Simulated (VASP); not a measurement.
# SnS2 (Berndtite-2T): GW quasiparticle gap, part 2 of 3

Aim: the quasiparticle gap of SnS2 (Berndtite-2T), and what it costs to get it. The cell is of the CdI2 type, one of the forms listed for this formula. The start is a cell from a database of measured crystal structures.

VASP 6.6.1, plane waves and PAW; the level of theory is named at each step.

So far, gap on the k-mesh (eV): step 3 (empty bands) 1.46.

The database entry behind the starting cell differs from later determinations by our own check (c about 0.5 % short), so it need not match the best structure at ambient conditions.

**4. G0W0, ENCUTGW 100, bands in the sums 160**

This step: G0W0 on PBE; plane waves and PAW (Sn_d_GW, S_GW) (VASP 6.6.1).

One pass of GW corrects the levels to first order, with G and W from the starting orbitals.

File INCAR:

```
SYSTEM = SnS2
PREC = Accurate
ENCUT = 330
ISMEAR = 0
SIGMA = 0.01
LREAL = .FALSE.
GGA = PE
NBANDS = 160
ALGO = EVGW0
NELMGW = 1
ENCUTGW = 100
NOMEGA = 48
PRECFOCK = Fast
NBANDSGW = 24
LWAVE = .FALSE.
LCHARG = .FALSE.
```

File POSCAR:

```
SnS2
1.0
    3.6390000000      0.0000000000      0.0000000000
   -1.8195000000      3.1514664444      0.0000000000
    0.0000000000      0.0000000000      5.8680000000
Sn S
1 2
Direct
    0.0000000000      0.0000000000      0.0000000000
    0.3333333333      0.6666666667      0.2500000000
    0.6666666667      0.3333333333      0.7500000000
```

File KPOINTS:

```
Automatic mesh
0
Gamma
6 6 4
0 0 0
```

Potentials, in the order of the species: Sn_d_GW and S_GW (PBE family, release 64).

Command:

```bash
$ mpirun -np 8 vasp_std
```

The program printed:

```text
[banner, memory and clock lines left out]
running    8 mpi-ranks, on    1 nodes
 distrk:  each k-point on    8 cores,    1 groups
 distr:  one band on    1 cores,    8 groups

 POSCAR found type information on POSCAR SnS
 POSCAR found :  2 types and       3 ions
 [... a notice as in an earlier step ...]

|                                                                             |
|           W    W    AA    RRRRR   N    N  II  N    N   GGGG   !!!           |
|           W    W   A  A   R    R  NN   N  II  NN   N  G    G  !!!           |
|           W    W  A    A  R    R  N N  N  II  N N  N  G       !!!           |
|           W WW W  AAAAAA  RRRRR   N  N N  II  N  N N  G  GGG   !            |
|           WW  WW  A    A  R   R   N   NN  II  N   NN  G    G                |
|           W    W  A    A  R    R  N    N  II  N    N   GGGG   !!!           |
|                                                                             |
|     The default for ENCUTGWSOFT is different in this version of VASP.       |
|     please manually set ENCUTGWSOFT =100 in the INCAR file.                 |
|                                                                             |

 LDA part: xc-table for (Slater+PW92), standard interpolation
 found WAVECAR, reading the header
 POSCAR, INCAR and KPOINTS ok, starting setup
 FFT: planning ... GRIDC
 FFT: planning ... GRID_SOFT
 FFT: planning ... GRID
 reading WAVECAR
 the WAVECAR file was read successfully
 initial charge from wavefunction
 available memory per node:     81.30 GB, setting MAXMEM to     83250

 The Fermi energy was updated, please check that it is located mid-gap
 values below the HOMO (VB) or above the LUMO (CB) will cause erroneous energies
 E-fermi :   4.6009

 calculate exact exchange contribution
 the WAVEDER file was read successfully
energies w=
    0.000    0.000    0.611    0.000    1.219    0.000    1.822    0.000
    2.418    0.000    3.006    0.000    3.584    0.000    4.152    0.000
    4.709    0.000    5.256    0.000    5.793    0.000    6.321    0.000
    6.842    0.000    7.357    0.000    7.867    0.000    8.374    0.000
    8.880    0.000    9.388    0.000    9.898    0.000   10.415    0.000
   10.940    0.000   11.476    0.000   12.026    0.000   12.595    0.000
   13.185    0.000   13.801    0.000   14.449    0.000   15.135    0.000
   15.867    0.000   16.652    0.000   17.501    0.000   18.428    0.000
   19.448    0.000   20.582    0.000   21.855    0.000   23.301    0.000
   24.965    0.000   26.904    0.000   29.203    0.000   31.978    0.000
   35.400    0.000   39.729    0.000   45.385    0.000   53.084    0.000
   64.162    0.000   81.427    0.000  111.959    0.000  180.238    0.000
 responsefunction array rank=     168
 LDA part: xc-table for (Slater+PW92), standard interpolation

 min. memory requirement per mpi rank    248.3 MB, per node   1986.6 MB

 allocating   6 responsefunctions rank=   168
 shmem allocating  48 responsefunctions rank=   168
 response function shared by NCSHMEM nodes    1
 Doing            6  frequencies on each core in blocks of           48
NQ=   1    0.0000    0.0000    0.0000,
|.........|.........|.........|.........|.........|.........|.........|.........
 performed        734000 updates of chi_q(r,r)
 total number of BLAS operations        127.01 Gflops
NQ=   2    0.1667    0.0000    0.0000,
|.........|.........|.........|.........|.........|.........|.........|.........
 performed       2159000 updates of chi_q(r,r)
 total number of BLAS operations        380.26 Gflops
NQ=   3    0.3333    0.0000    0.0000,
|.........|.........|.........|.........|.........|.........|.........|.........
 performed       3584000 updates of chi_q(r,r)
 total number of BLAS operations        647.28 Gflops
NQ=   4    0.5000    0.0000    0.0000,
|.........|.........|.........|.........|.........|.........|.........|.........
 performed       4602000 updates of chi_q(r,r)
 total number of BLAS operations        855.95 Gflops
NQ=   5    0.1667    0.1667    0.0000,
|.........|.........|.........|.........|.........|.........|.........|.........
 performed       6027000 updates of chi_q(r,r)
 total number of BLAS operations       1116.04 Gflops
NQ=   6    0.3333    0.1667    0.0000,
|.........|.........|.........|.........|.........|.........|.........|.........
 performed       7683000 updates of chi_q(r,r)
 total number of BLAS operations       1430.28 Gflops
NQ=   7    0.3333    0.3333    0.0000,
|.........|.........|.........|.........|.........|.........|.........|.........
 performed       8571000 updates of chi_q(r,r)
 total number of BLAS operations       1583.84 Gflops
NQ=   8    0.0000    0.0000    0.2500,
|.........|.........|.........|.........|.........|.........|.........|.........
 performed       9459000 updates of chi_q(r,r)
 total number of BLAS operations       1727.13 Gflops
NQ=   9    0.1667    0.0000    0.2500,
|.........|.........|.........|.........|.........|.........|.........|.........
 performed      10884000 updates of chi_q(r,r)
 total number of BLAS operations       1990.68 Gflops
NQ=  10    0.0000    0.1667    0.2500,
|.........|.........|.........|.........|.........|.........|.........|.........
 performed      12294000 updates of chi_q(r,r)
 total number of BLAS operations       2251.39 Gflops
NQ=  11    0.3333    0.0000    0.2500,
|.........|.........|.........|.........|.........|.........|.........|.........
 performed      13719000 updates of chi_q(r,r)
 total number of BLAS operations       2511.49 Gflops
NQ=  12    0.0000    0.3333    0.2500,
|.........|.........|.........|.........|.........|.........|.........|.........
 performed      15129000 updates of chi_q(r,r)
 total number of BLAS operations       2768.78 Gflops
NQ=  13    0.5000    0.0000    0.2500,
|.........|.........|.........|.........|.........|.........|.........|.........
 performed      16554000 updates of chi_q(r,r)
 total number of BLAS operations       3032.33 Gflops
NQ=  14    0.1667    0.1667    0.2500,
|.........|.........|.........|.........|.........|.........|.........|.........
 performed      18210000 updates of chi_q(r,r)
 total number of BLAS operations       3346.57 Gflops
NQ=  15    0.3333    0.1667    0.2500,
|.........|.........|.........|.........|.........|.........|.........|.........
 performed      19866000 updates of chi_q(r,r)
 total number of BLAS operations       3660.82 Gflops
NQ=  16   -0.1667    0.5000    0.2500,
|.........|.........|.........|.........|.........|.........|.........|.........
 performed      21522000 updates of chi_q(r,r)
 total number of BLAS operations       3975.06 Gflops
NQ=  17    0.3333    0.3333    0.2500,
|.........|.........|.........|.........|.........|.........|.........|.........
 performed      22502000 updates of chi_q(r,r)
 total number of BLAS operations       4180.91 Gflops
NQ=  18    0.0000    0.0000    0.5000,
|.........|.........|.........|.........|.........|.........|.........|.........
 performed      23236000 updates of chi_q(r,r)
 total number of BLAS operations       4299.42 Gflops
NQ=  19    0.1667    0.0000    0.5000,
|.........|.........|.........|.........|.........|.........|.........|.........
 performed      24661000 updates of chi_q(r,r)
 total number of BLAS operations       4549.28 Gflops
NQ=  20    0.3333    0.0000    0.5000,
|.........|.........|.........|.........|.........|.........|.........|.........
 performed      26086000 updates of chi_q(r,r)
 total number of BLAS operations       4812.83 Gflops
NQ=  21    0.5000    0.0000    0.5000,
|.........|.........|.........|.........|.........|.........|.........|.........
 performed      27104000 updates of chi_q(r,r)
 total number of BLAS operations       5011.19 Gflops
NQ=  22    0.1667    0.1667    0.5000,
|.........|.........|.........|.........|.........|.........|.........|.........
 performed      28529000 updates of chi_q(r,r)
 total number of BLAS operations       5261.05 Gflops
NQ=  23    0.3333    0.1667    0.5000,
|.........|.........|.........|.........|.........|.........|.........|.........
 performed      30185000 updates of chi_q(r,r)
 total number of BLAS operations       5583.51 Gflops
NQ=  24    0.3333    0.3333    0.5000,
|.........|.........|.........|.........|.........|.........|.........|.........
 performed      31073000 updates of chi_q(r,r)
 total number of BLAS operations       5770.01 Gflops
 resolving degeneracies of screened two electron integrals

 calculate QP shifts <psi_nk| G(iteration)W_0 |psi_nk>: iteration 1
 entering main loop
```

Elapsed: 11 min, on 8 MPI ranks of AMD EPYC 7R43, shared host; peak memory 2 GiB; 89 min of CPU time.

From OUTCAR (step 4):

```text
The static configuration has the point symmetry D_3d.

 Found     24 irreducible k-points:

   k-points           NKPTS =     24   k-points in BZ     NKDIM =    144   number of bands    NBANDS=    160

   NELECT =      26.0000    total number of electrons

 E-fermi :   4.6009

 QP shifts <psi_nk| G(iteration)W_0 |psi_nk>: iteration 1
 for sc-GW calculations column KS-energies equals QP-energies in previous step
 and V_xc(KS)=  KS-energies - (<T + V_ion + V_H > + <T+V_H+V_ion>^1  + <V_x>^1)
 k-point   1 :       0.0000    0.0000    0.0000
  band No.  KS-energies  QP-energies   sigma(KS)   V_xc(KS)     V^pw_x(r,r')   Z            occupation Imag(sigma)
    ...
     10       3.2089       2.7765     -13.9056     -13.3214     -15.9205       0.7402       2.0000       0.1084
     11       3.4905       3.1077     -13.9280     -13.4069     -15.8227       0.7347       2.0000       0.1023
     12       3.4905       3.1077     -13.9280     -13.4069     -15.8227       0.7347       2.0000       0.1023
     13       3.8703       3.4308     -14.0828     -13.4858     -16.1763       0.7364       2.0000       0.1034
     14       5.8352       6.2400     -11.7216     -12.2399      -8.3859       0.7809       0.0000      -0.0415
     15       7.5138       7.8438     -10.0192     -10.4368      -6.0558       0.7902       0.0000      -0.0777
     16       9.2987       9.8161     -10.8120     -11.4813      -6.3436       0.7730       0.0000      -0.1321
     17       9.2987       9.8161     -10.8120     -11.4813      -6.3436       0.7730       0.0000      -0.1321
    ...

 k-point   2 :       0.1667    0.0000    0.0000
  band No.  KS-energies  QP-energies   sigma(KS)   V_xc(KS)     V^pw_x(r,r')   Z            occupation Imag(sigma)
    ...
     10       2.4383       1.9735     -13.5404     -12.9038     -15.7573       0.7301       2.0000       0.1365
     11       2.4593       2.0023     -13.3051     -12.6798     -15.4272       0.7307       2.0000       0.1357
     12       3.7298       3.3506     -14.0629     -13.5497     -15.9062       0.7388       2.0000       0.0953
     13       3.8247       3.3812     -14.0203     -13.4178     -16.1009       0.7361       2.0000       0.1028
     14       6.7748       7.2827     -12.3414     -13.0114      -8.8131       0.7581       0.0000      -0.0647
     15       8.3427       8.7190     -10.2765     -10.7562      -6.1537       0.7845       0.0000      -0.0917
     16       9.3770       9.8385     -10.7838     -11.3805      -6.4593       0.7734       0.0000      -0.1300
     17       9.7874      10.3415     -11.0056     -11.7266      -6.4137       0.7685       0.0000      -0.1554
    ...

 k-point   3 :       0.3333    0.0000    0.0000
  band No.  KS-energies  QP-energies   sigma(KS)   V_xc(KS)     V^pw_x(r,r')   Z            occupation Imag(sigma)
    ...
     10       1.1383       0.5725     -12.7098     -11.9240     -15.5635       0.7200       2.0000       0.2442
     11       1.6075       1.1089     -13.2577     -12.5696     -15.7414       0.7246       2.0000       0.1826
     12       3.3904       2.9189     -13.5812     -12.9355     -15.7065       0.7302       2.0000       0.1113
     13       3.6465       3.2498     -14.0048     -13.4669     -15.8791       0.7375       2.0000       0.0974
     14       5.9976       6.4093     -11.5522     -12.0875      -8.1563       0.7690       0.0000      -0.0545
     15       8.5686       8.9616     -10.3256     -10.8285      -6.1769       0.7814       0.0000      -0.0986
     16      10.0794      10.6284     -10.8787     -11.5991      -6.2917       0.7620       0.0000      -0.1667
     17      10.1878      10.4880      -9.4736      -9.8602      -5.1595       0.7766       0.0000      -0.1266
    ...

[... 7 parts as in an earlier step ...]

[... 5 further parts left out ...]
```

This step gave:

| Property | Result |
| --- | --- |
| quasiparticle gap on the mesh | 2.260 eV |
| smallest direct quasiparticle gap on the mesh | 2.721 eV |
| gap of the starting orbitals on the mesh | 1.461 eV |

GW takes the gap from 1.461 to 2.260 eV. The mesh misses a band edge: at the starting level the path gave a gap 0.05 eV smaller. Spin-orbit coupling is left out. The value holds for 160 bands, ENCUTGW = 100 eV and this mesh, and isn't shown to be converged in them.

**5. Empty bands**

This step: PBE; plane waves and PAW (Sn_d_GW, S_GW) (VASP 6.6.1).

The empty bands are made again, for the run that follows.

File INCAR:

```
SYSTEM = SnS2
PREC = Accurate
ENCUT = 330
ISMEAR = 0
SIGMA = 0.01
LREAL = .FALSE.
GGA = PE
NBANDS = 256
ALGO = Exact
NELM = 1
LWAVE = .TRUE.
LCHARG = .FALSE.
LOPTICS = .TRUE.
NEDOS = 1000
CSHIFT = 0.1
```

POSCAR is that of step 4.

KPOINTS is that of step 4.

Command:

```bash
$ mpirun -np 8 vasp_std
```

The program printed:

```text
[banner, memory and clock lines left out]
running    8 mpi-ranks, on    1 nodes
[...]
[... a notice as in an earlier step ...]

 LDA part: xc-table for (Slater+PW92), standard interpolation
 found WAVECAR, reading the header
  number of bands has changed, file:    19 present:   256
  trying to continue reading WAVECAR, but it might fail
 POSCAR, INCAR and KPOINTS ok, starting setup
[...]
reading WAVECAR
 random initialization beyond band           19
 the WAVECAR file was read successfully
 initial charge from wavefunction
 entering main loop
       N       E                     dE             d eps       ncg     rms          rms(c)
[... 1 cycle as in an earlier step ...]
   1 F= -.13106887E+02 E0= -.13106887E+02  d E =-.160535E-65
 writing wavefunctions
 optical routines
 imaginary and real dielectric function
 recalculating local potential from charge density
 direction            1
 direction            2
 direction            3
```

Run time: 18 s. Hardware: 8 MPI ranks; peak memory 1.3 GiB; 2.3 min of CPU time.

Parts of OUTCAR (step 5):

```text
  Total        1.6416111      1.6416111      1.4386501     -0.0000000      0.0000000     -0.0000000
  in kB       39.0837299     39.0837299     34.2516037     -0.0000000      0.0000000     -0.0000000
  external PRESSURE =      37.4730212 kB  Pullay stress =       0.0000000 kB

 POSITION                                       TOTAL-FORCE (eV/Angst)
 -----------------------------------------------------------------------------------
      0.00000      0.00000      0.00000        -0.000000      0.000000      0.000000
     -0.00000      2.10098      1.46700        -0.000000     -0.000000      0.245250
      1.81950      1.05049      4.40100         0.000000      0.000000     -0.245250
 -----------------------------------------------------------------------------------
    total drift:                               -0.000000      0.000000      0.000000

[... 3 parts as in an earlier step ...]

[... 2 further parts left out ...]
[key lines of the parts left out:]
E-fermi :   3.9892
```

WAVECAR now holds 256 bands for 26 electrons.

**6. G0W0, ENCUTGW 140, bands in the sums 256**

This step: G0W0 on PBE; plane waves and PAW (Sn_d_GW, S_GW) (VASP 6.6.1).

ENCUTGW rises to 140 eV and the bands with it, to about the number of plane waves under that cutoff.

File INCAR:

```
SYSTEM = SnS2
PREC = Accurate
ENCUT = 330
ISMEAR = 0
SIGMA = 0.01
LREAL = .FALSE.
GGA = PE
NBANDS = 256
ALGO = EVGW0
NELMGW = 1
ENCUTGW = 140
NOMEGA = 48
PRECFOCK = Fast
NBANDSGW = 24
LWAVE = .FALSE.
LCHARG = .FALSE.
```

POSCAR is that of step 5.

KPOINTS is that of step 5.

Command:

```bash
$ mpirun -np 8 vasp_std
```

The program printed:

```text
[banner, memory and clock lines left out]
running    8 mpi-ranks, on    1 nodes
[...]
[... a notice as in an earlier step ...]

|                                                                             |
|           W    W    AA    RRRRR   N    N  II  N    N   GGGG   !!!           |
|           W    W   A  A   R    R  NN   N  II  NN   N  G    G  !!!           |
|           W    W  A    A  R    R  N N  N  II  N N  N  G       !!!           |
|           W WW W  AAAAAA  RRRRR   N  N N  II  N  N N  G  GGG   !            |
|           WW  WW  A    A  R   R   N   NN  II  N   NN  G    G                |
|           W    W  A    A  R    R  N    N  II  N    N   GGGG   !!!           |
|                                                                             |
|     The default for ENCUTGWSOFT is different in this version of VASP.       |
|     please manually set ENCUTGWSOFT =140 in the INCAR file.                 |
|                                                                             |

[...]
total number of BLAS operations      20534.28 Gflops
NQ=  20    0.3333    0.0000    0.5000,
|.........|.........|.........|.........|.........|.........|.........|.........
 performed      42332000 updates of chi_q(r,r)
 total number of BLAS operations      21726.85 Gflops
NQ=  21    0.5000    0.0000    0.5000,
|.........|.........|.........|.........|.........|.........|.........|.........
 performed      43991000 updates of chi_q(r,r)
 total number of BLAS operations      22543.31 Gflops
NQ=  22    0.1667    0.1667    0.5000,
|.........|.........|.........|.........|.........|.........|.........|.........
 performed      46301000 updates of chi_q(r,r)
 total number of BLAS operations      23735.89 Gflops
NQ=  23    0.3333    0.1667    0.5000,
|.........|.........|.........|.........|.........|.........|.........|.........
 performed      48980000 updates of chi_q(r,r)
 total number of BLAS operations      25054.17 Gflops
NQ=  24    0.3333    0.3333    0.5000,
|.........|.........|.........|.........|.........|.........|.........|.........
 performed      50430000 updates of chi_q(r,r)
 total number of BLAS operations      25756.38 Gflops
 resolving degeneracies of screened two electron integrals

 calculate QP shifts <psi_nk| G(iteration)W_0 |psi_nk>: iteration 1
 entering main loop
[key lines of the parts left out:]
E-fermi :   4.6009
```

Wall time 18 min (8 MPI ranks); peak memory 2.8 GiB; 2.4 h of CPU time.

From OUTCAR (step 6):

```text
 QP shifts <psi_nk| G(iteration)W_0 |psi_nk>: iteration 1
 for sc-GW calculations column KS-energies equals QP-energies in previous step
 and V_xc(KS)=  KS-energies - (<T + V_ion + V_H > + <T+V_H+V_ion>^1  + <V_x>^1)
 k-point   1 :       0.0000    0.0000    0.0000
  band No.  KS-energies  QP-energies   sigma(KS)   V_xc(KS)     V^pw_x(r,r')   Z            occupation Imag(sigma)
    ...
     10       3.2089       2.6123     -14.1298     -13.3214     -15.9205       0.7381       2.0000       0.1141
     11       3.4905       2.9467     -14.1495     -13.4069     -15.8227       0.7324       2.0000       0.1097
     12       3.4905       2.9467     -14.1495     -13.4069     -15.8227       0.7324       2.0000       0.1097
     13       3.8703       3.2570     -14.3210     -13.4858     -16.1763       0.7343       2.0000       0.1089
     14       5.8352       6.0985     -11.9017     -12.2399      -8.3859       0.7785       0.0000      -0.0256
     15       7.5138       7.7446     -10.1441     -10.4368      -6.0558       0.7886       0.0000      -0.0651
     16       9.2987       9.6955     -10.9669     -11.4813      -6.3436       0.7713       0.0000      -0.1130
     17       9.2987       9.6955     -10.9669     -11.4813      -6.3436       0.7713       0.0000      -0.1130
    ...

[... 1 part as in an earlier step ...]

[... 2 further parts left out ...]
[key lines of the parts left out:]
E-fermi :   4.6009
```

The gap is now 2.314 eV, +54 meV against the GW run before. The mesh misses a band edge: at the starting level the path gave a gap 0.05 eV smaller. Spin-orbit coupling is left out.

(Continued in part 3 of 3.)

[Lines on the potential files, build, host, timing and source positions are cut from VASP's logs without a mark.]

[Logs are printed without paths, hosts, clocks, repeated set-up lines and the standing remarks that a program may print on its own settings, such as how far it seeks lower states.]

[Hosts, paths, dates, database ids (printed as entryN), source tags and the programs' standing remarks are cut or masked in the printed files.]

[Pressures printed for these runs are not shown converged in the cutoff: they can be off by several GPa and have the wrong sign.]

[In band tables of VASP the shares of atoms and orbitals are scaled to a sum of 1 inside the atoms' spheres.]
